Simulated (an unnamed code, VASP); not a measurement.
# SiC (Moissanite 3C) in two plane-wave programs, part 2 of 2

One calculation is typed for both programs; each brings its own data sets. How far apart do they land? The cell is taken from a series of runs on this material, whose earlier steps may have relaxed, scaled, displaced or heated it; both programs get it as it stands.

VASP 6.6.1 and the unnamed code.

So far: Set-up; VASP: G0W0 gap, PBE0.

## (3) the unnamed code: G0W0 gap, PBE0

Level of this step: the unnamed code beside VASP: G0W0 on Kohn-Sham DFT, plane waves, PBE0 (unnamed code).

Unnamed-code runs on PAW files that the input asks for by source.

The same cell, functional and mesh now go to the unnamed code, which takes its cutoff from its data sets.

File input.yaml:

```yaml
crystal:
  lattice:
    - [0.0, 2.179, 2.179]
    - [2.179, 0.0, 2.179]
    - [2.179, 2.179, 0.0]
  atoms:
    - { symbol: Si, position: [0.0, 0.0, 0.0] }
    - { symbol: C, position: [0.25, 0.25, 0.25] }
kpoints:
  mp_grid: { grid: [10, 10, 10] }
hamiltonian:
  xc: pbe0
  pseudopotentials: { kind: paw, source: dft }
scf:
  occupations: { method: fixed }
gw:
  n_empty_bands: 185
  ecut_chi: 250
  qp_bands: [v2, c2]
  qp_kpoints: band_edges
  screening: { model: contour_deformation }
```

The run is started by

```bash
> dft run input.yaml --threads 3 --pin off --max-ram 92160MiB --backend cuda --events-out ev --progress --plain --runs-dir out --devices 1 --max-vram 13GiB
```

Numbers of over 12 decimals in the logs are rounded to 6 here.

Output:

```text
GPUs: using 1 of 1 available (devices: 1).
Engine: dft, x86_64-unknown-linux-gnu
Pseudopotentials: kind: paw
Pseudopotential: Si, paw, valence charge 4, recommended cutoff 460 eV (normal), Si.paw
Pseudopotential: C, paw, valence charge 4, recommended cutoff 820 eV (normal), C.paw
Functional definition: PBE0
  parameter a = 0.25
  parameter kappa = 0.804
  parameter beta = 0.066725
  exchange = (1 - a)*pbe_x(kappa = kappa, mu = beta*pi^2/3) + a*exact_x
  correlation = pbe_c(beta = beta)
davidson cushion auto → on  (no smearing: the cushion is to keep the highest requested band from converging to the state above it; pin scf.eigensolver.cushion to override)
device memory: the entry about to start is reckoned to put 0.7 GiB on a device that reports 61.9 GiB free (of which the cap on the GPU budget leaves the run 13.0 GiB)
GPU FFT provider: cuFFT
GPU libraries: cuBLAS 13.8.2, cuFFT 12.4.0, cuSOLVER 12.3.4
Crystal: 2 atoms, lattice volume = 20.692 Å³
Basis set: ecut = 820 eV, 1067 PW (Γ)
Bands: 8, of which v1, the nominal top of the filled ones, is band 4 counted from 1 (3 counted from 0)
Symmetry: 24 space group operations
Space group: F-43m (ITA 216), of the structure as read, at distance tolerance 2.7e-5 Å
k-points: 47 of 1000 (time reversal used)
Non-local potential: Si, projectors of the file, l = 0: 2, l = 1: 3, l = 2: 1
Non-local potential: C, projectors of the file, l = 0: 2, l = 1: 2
PAW form: soft (Blöchl's): semilocal exchange-correlation on the pseudo side does not see the compensation charge
PAW frozen core: Si, regenerated for the run's functional, and the local potential with it (the file was generated under x = pbe(κ = 0.804, μ = 0.219515), c = pbe(β = 0.066725))
PAW frozen core: C, regenerated for the run's functional, and the local potential with it (the file was generated under x = pbe(κ = 0.804, μ = 0.219515), c = pbe(β = 0.066725))
PAW one-centre angular grid: Si, 110 points (default); XC on 64 Gauss nodes
PAW one-centre angular grid: C, 110 points (default); XC on 64 Gauss nodes
Initial density: superposition of atomic densities (chi_scale 0.1, normalization cell, long waves kept (reshape's long-wave potential 0.00 eV rms))
Initial wavefunctions: pseudopotential atomic-orbital guess
GPU buffer pool allocated for 27000 grid points (all kernels)
GPU transforms: local potential and band sums: pruned to the plane-wave sphere, on 30×30×30
Functional: x = pbe(κ = 0.804, μ = 0.219515), c = pbe(β = 0.066725), warm-up for x = 0.75 pbe(κ = 0.804, μ = 0.219515) + 0.25 exact, c = pbe(β = 0.066725)
SCF iter   1: F=—  HF=-888.595072 eV  |F-HF|=—  |Δ(HF+E_count)|=         —  Δρ=1.40e-1  dr2=4.93e0  ethr=1.00e-1  ⟨swp⟩=4.4  Hψ=1514  notcnv=0
preconditioner: auto → none  [insulator: Δε(μ)=3.287 eV  Ē_g=14.739 eV  n_scr=0 (ndim 8)  ℏωp=23.1 eV  f_vac=0.000]
iter 2 solved again at ethr=3.76e-3 eV; its pass at ethr=6.16e-2 eV (dr2=3.01e-1 eV) is discarded
SCF iter   2: F=—  HF=-887.151749 eV  |F-HF|=—  |Δ(HF+E_count)|=    1.44e0  Δρ=4.87e-2  dr2=3.08e-1  ethr=3.76e-3  ⟨swp⟩=2.4  Hψ=1988  notcnv=0  defer=1
SCF iter   3: F=—  HF=-887.073532 eV  |F-HF|=—  |Δ(HF+E_count)|=   7.82e-2  Δρ=1.99e-2  dr2=4.12e-2  ethr=3.76e-3  ⟨swp⟩=2.0  Hψ=940  notcnv=0
SCF iter   4: F=—  HF=-887.072708 eV  |F-HF|=—  |Δ(HF+E_count)|=   8.23e-4  Δρ=1.58e-3  dr2=4.85e-4  ethr=5.15e-4  ⟨swp⟩=2.4  Hψ=967  notcnv=0
SCF iter   5: F=-887.072676 eV  HF=-887.072686 eV  |F-HF|=1.03e-5  |Δ(HF+E_count)|=   2.24e-5  Δρ=3.85e-4  dr2=1.67e-5  ethr=6.07e-6  ⟨swp⟩=3.9  Hψ=1254  notcnv=0  defer=2
SCF 1 stopped early in 5 iterations: F = -887.072676 eV  dr2 = 1.67e-5
  greatest PAW one-centre occupation: 0.484 electrons in one spin orbital (limit 2), on the Si atom at site 0 (counted from 0), in its partial waves of l = 0
device memory: the entry about to start is reckoned to put 1.5 GiB on a device that reports 58.7 GiB free (of which the cap on the GPU budget leaves the run 13.0 GiB)
GPU FFT provider: cuFFT
GPU libraries: cuBLAS 13.8.2, cuFFT 12.4.0, cuSOLVER 12.3.4
Initial density: handed on by an earlier stage of this run
Initial wavefunctions: those handed on with the density
GPU buffer pool allocated for 27000 grid points (all kernels)
GPU transforms: local potential and band sums: pruned to the plane-wave sphere, on 30×30×30
Functional: x = 0.75 pbe(κ = 0.804, μ = 0.219515) + 0.25 exact, c = pbe(β = 0.066725)
[...]
G₀W₀ screening: q 1/47
[... further progress lines ...]
device memory: the entry about to start is reckoned to put 0.3 GiB on a device that reports 64.9 GiB free (of which the cap on the GPU budget leaves the run 13.0 GiB)
NSCF: frozen V_eff on 1 k-points
device memory: the entry about to start is reckoned to put 0.3 GiB on a device that reports 66.4 GiB free (of which the cap on the GPU budget leaves the run 13.0 GiB)
NSCF: frozen V_eff on 1 k-points
hybrid SCF converged: 2 outer / 8 inner (+5 warm-up), last move |dexx| = 2.22e-8 eV, tail = 1.11e-8 eV
Stability not checked: this state was not tested for a lower state beside it, because the functional holds exact exchange (a hybrid, or Hartree-Fock), whose exchange loop this test does not read (fock_operator; see scf.lower_state_search)
Free energy (F): -887.925828 eV
Frozen-core exchange: fock
Harris-Foulkes:  -887.925828 eV  (|F-HF|=4.49e-10)
Internal energy: -887.925828 eV  (E = F + TS)
E sigma→0 (E₀):  -887.925828 eV
Fermi energy:    8.532445 eV
--- Per-component energies (eV) ---
  E_band       = 16.004429
  E_kinetic    = 149.410446
  E_local      = -109.256832  (includes V_loc(G=0)·N_el)
  E_nonlocal   = 42.574564
  E_hartree    = 31.833605
  E_xc         = -87.487024
  E_vxc        = -85.309699  (∫ρ·V_xc dr)
  E_exx        = -18.509610  (= α·E_x^exact, valence–valence)
  E_paw        = -611.633146  (= ΣΔE_a)
  E_vpaw       = -8.062217  (= ΣTr[D̂ρ^β])
  E_aug_tail   = -0.000005  (compensation charges beyond the density's cutoff)
  E_ewald      = -284.783780
  E_core_change = -0.074047  (= ΣΔE_core)
  E_smearing   = -0.000000  (= −TS)
  E_closure    = 0.000000  (closes the sum)
  Σ components = -887.925828   (vs F -887.925828, Δ=0.00e0)
--- Band table (eV; the first three rows and the last of 47) ---
  k-point 0: bands = ["-8.5175", "8.5324", "8.5324", "8.5324", "16.7776", "17.8568"]
  k-point 1: bands = ["-8.3052", "7.4272", "8.3853", "8.3853", "17.0306", "18.1277"]
  k-point 2: bands = ["-7.6779", "5.0742", "8.0455", "8.0455", "16.7013", "18.5254"]
  k-point 46: bands = ["-2.8858", "0.6687", "3.2477", "3.5445", "15.0584", "18.6545"]
  guard bands above this table: 2 of the run's 8 bands. The solve was not asked for them (output.publish_guard_bands: true or output.eigenvalues: true publishes all)
--- G₀W₀: contour deformation, 7 samples at zero and on the imaginary axis and 3 off it, 1000 q-points, 185 empty bands' worth ---
  eigenvalues of the whole cell's RPA ε∞ on this k-mesh (on a slab, of 1 + 4πα/V) = 5.1373, 5.1373, 5.1373; static W/v taken at q = 0 is 0.194655
  bands read: the sum over 189 bands ends inside a degenerate multiplet in 4 slots, whose members it reads at an even weight; the widest, k=0: bands 189 to 190 (counted from 1) at 1/2 each
  gw.qp_kpoints: band_edges: 17 of 47 stored k-points solved, in 1 pass; an edge of the gap read off the rows below is read off those points alone
    valence top: of the k-points left out ik 7 came nearest to being solved in a further pass, in band 4 (counted from 1, as in the quasiparticle table): it holds the edge there only if its correction is more favourable than any solved in that band by at least 0.646 eV; those differ by 0.063 eV
    conduction bottom: of the k-points left out ik 28 came nearest to being solved in a further pass, in band 5 (counted from 1, as in the quasiparticle table): it holds the edge there only if its correction is more favourable than any solved in that band by at least 0.575 eV; those differ by 0.125 eV
    ik  band        ε_KS         Σx   Σc(E_QP)       V_xc       Z   E_QP_lin       E_QP  E_QP is
     0     3      8.5324   -18.2856     1.5444   -16.6339  0.8203     8.4252     8.4252  root
     0     4      8.5324   -18.2856     1.5444   -16.6339  0.8203     8.4252     8.4252  root
     0     5     16.7776    -9.3524    -5.0656   -14.1095  0.8156    16.4698    16.4692  root
     0     6     17.8568    -7.9599    -4.8952   -12.6967  0.8283    17.6985    17.6984  root
     1     3      8.3853   -18.3018     1.5747   -16.6176  0.8199     8.2758     8.2758  root
     1     4      8.3853   -18.3018     1.5747   -16.6176  0.8199     8.2758     8.2758  root
     1     5     17.0306    -8.8699    -5.0050   -13.5968  0.8192    16.7529    16.7524  root
     1     6     18.1277    -7.9031    -4.9739   -12.7146  0.8257    17.9654    17.9652  root
     2     3      8.0455   -18.3677     1.6527   -16.6000  0.8189     7.9305     7.9306  root
     2     4      8.0455   -18.3677     1.6527   -16.6000  0.8189     7.9305     7.9306  root
     2     5     16.7013    -8.5965    -4.8333   -13.2027  0.8268    16.4744    16.4741  root
     2     6     18.5254    -7.5788    -5.0932   -12.5041  0.8222    18.3577    18.3574  root
     3     3      7.6938   -18.4711     1.7417   -16.6081  0.8177     7.5725     7.5726  root
     3     4      7.6938   -18.4711     1.7417   -16.6081  0.8177     7.5725     7.5726  root
     3     5     16.2687    -8.7220    -4.7366   -13.2477  0.8297    16.0580    16.0577  root
     3     6     18.3621    -6.9834    -5.0399   -11.8619  0.8247    18.2009    18.2007  root
     4     3      7.4496   -18.5617     1.8068   -16.6289  0.8168     7.3235     7.3236  root
     4     4      7.4496   -18.5617     1.8068   -16.6289  0.8168     7.3235     7.3236  root
     4     5     15.9862    -8.8597    -4.6826   -13.3396  0.8310    15.7838    15.7835  root
     4     6     17.9426    -6.6571    -4.9310   -11.4349  0.8286    17.7895    17.7893  root
     5     3      7.3641   -18.5971     1.8301   -16.6392  0.8165     7.2361     7.2362  root
     5     4      7.3641   -18.5971     1.8301   -16.6392  0.8165     7.2361     7.2362  root
     5     5     15.8919    -8.9157    -4.6652   -13.3810  0.8314    15.6922    15.6919  root
     5     6     17.7585    -6.5753    -4.8877   -11.3125  0.8301    17.6082    17.6080  root
[...]
43     3      4.3468   -18.3823     2.5235   -15.7481  0.8012     4.2360     4.2361  root
    43     4      4.3667   -18.0438     2.4155   -15.5224  0.8032     4.2608     4.2609  root
    43     5     12.7174    -7.2468    -4.0302   -11.0652  0.8405    12.5058    12.5055  root
    43     6     15.8373    -7.3660    -4.4720   -11.6783  0.8413    15.6778    15.6776  root
    46     3      3.2477   -18.1255     2.8238   -15.2334  0.7907     3.1795     3.1795  root
    46     4      3.5445   -17.6540     2.5664   -15.0175  0.7975     3.4743     3.4743  root
    46     5     15.0584    -7.2319    -4.4925   -11.5074  0.8296    14.8416    14.8413  root
    46     6     18.6545    -7.3052    -5.0371   -12.1650  0.8252    18.4774    18.4771  root
```

It took 2.1 min on 1 × NVIDIA H100 80GB HBM3 (shared by up to 6 runs) with 3 threads of AMD EPYC 7R13 (Zen 3), shared host; peak memory 2.1 GiB.

The column dr2 measures how far the density is from self-consistency, as an energy; F and HF (Harris–Foulkes) agree once it is small.

## (4) Differences

Known differences besides the potentials themselves: exact exchange at q = 0 is treated differently, which shows on coarse meshes; VASP keeps PBE cores, the unnamed code makes them for the functional; fixed occupations in the unnamed code, narrow Gaussian smearing in VASP; the cutoff is 820 eV in the unnamed code and 440 eV in VASP; the unnamed code integrates over frequency by contour deformation, VASP on a grid of NOMEGA points; the unnamed code's G0W0 levels solve the quasiparticle equation, VASP's are linearised. Total energies have different zeros and are not compared.

Both answers:

```csv
quantity,unnamed code,VASP,difference
G0W0 gap on the mesh (eV),2.85,2.84,+0.01
Kohn-Sham gap under it (eV),2.94,2.95,0.00
```

## (5) What came out

```json
{"difference in G0W0 gap on the mesh (G0W0 gap, PBE0)": "0.0074 eV"}
```

In words: The difference in G0W0 gap on the mesh is 0.0074 eV (G0W0 gap, PBE0). How closely two codes agree says nothing of how well the functional describes the real material.

[Lines on the potential files, build, host, timing and source positions are cut from VASP's logs without a mark.]

[Logs are printed without paths, hosts, clocks, repeated set-up lines and the standing remarks that a program may print on its own settings, such as how far it seeks lower states.]

[Hosts, paths, dates, database ids (printed as entryN), source tags and the programs' standing remarks are cut or masked in the printed files.]

[VASP runs that did not converge can be left out without a line of their own.]
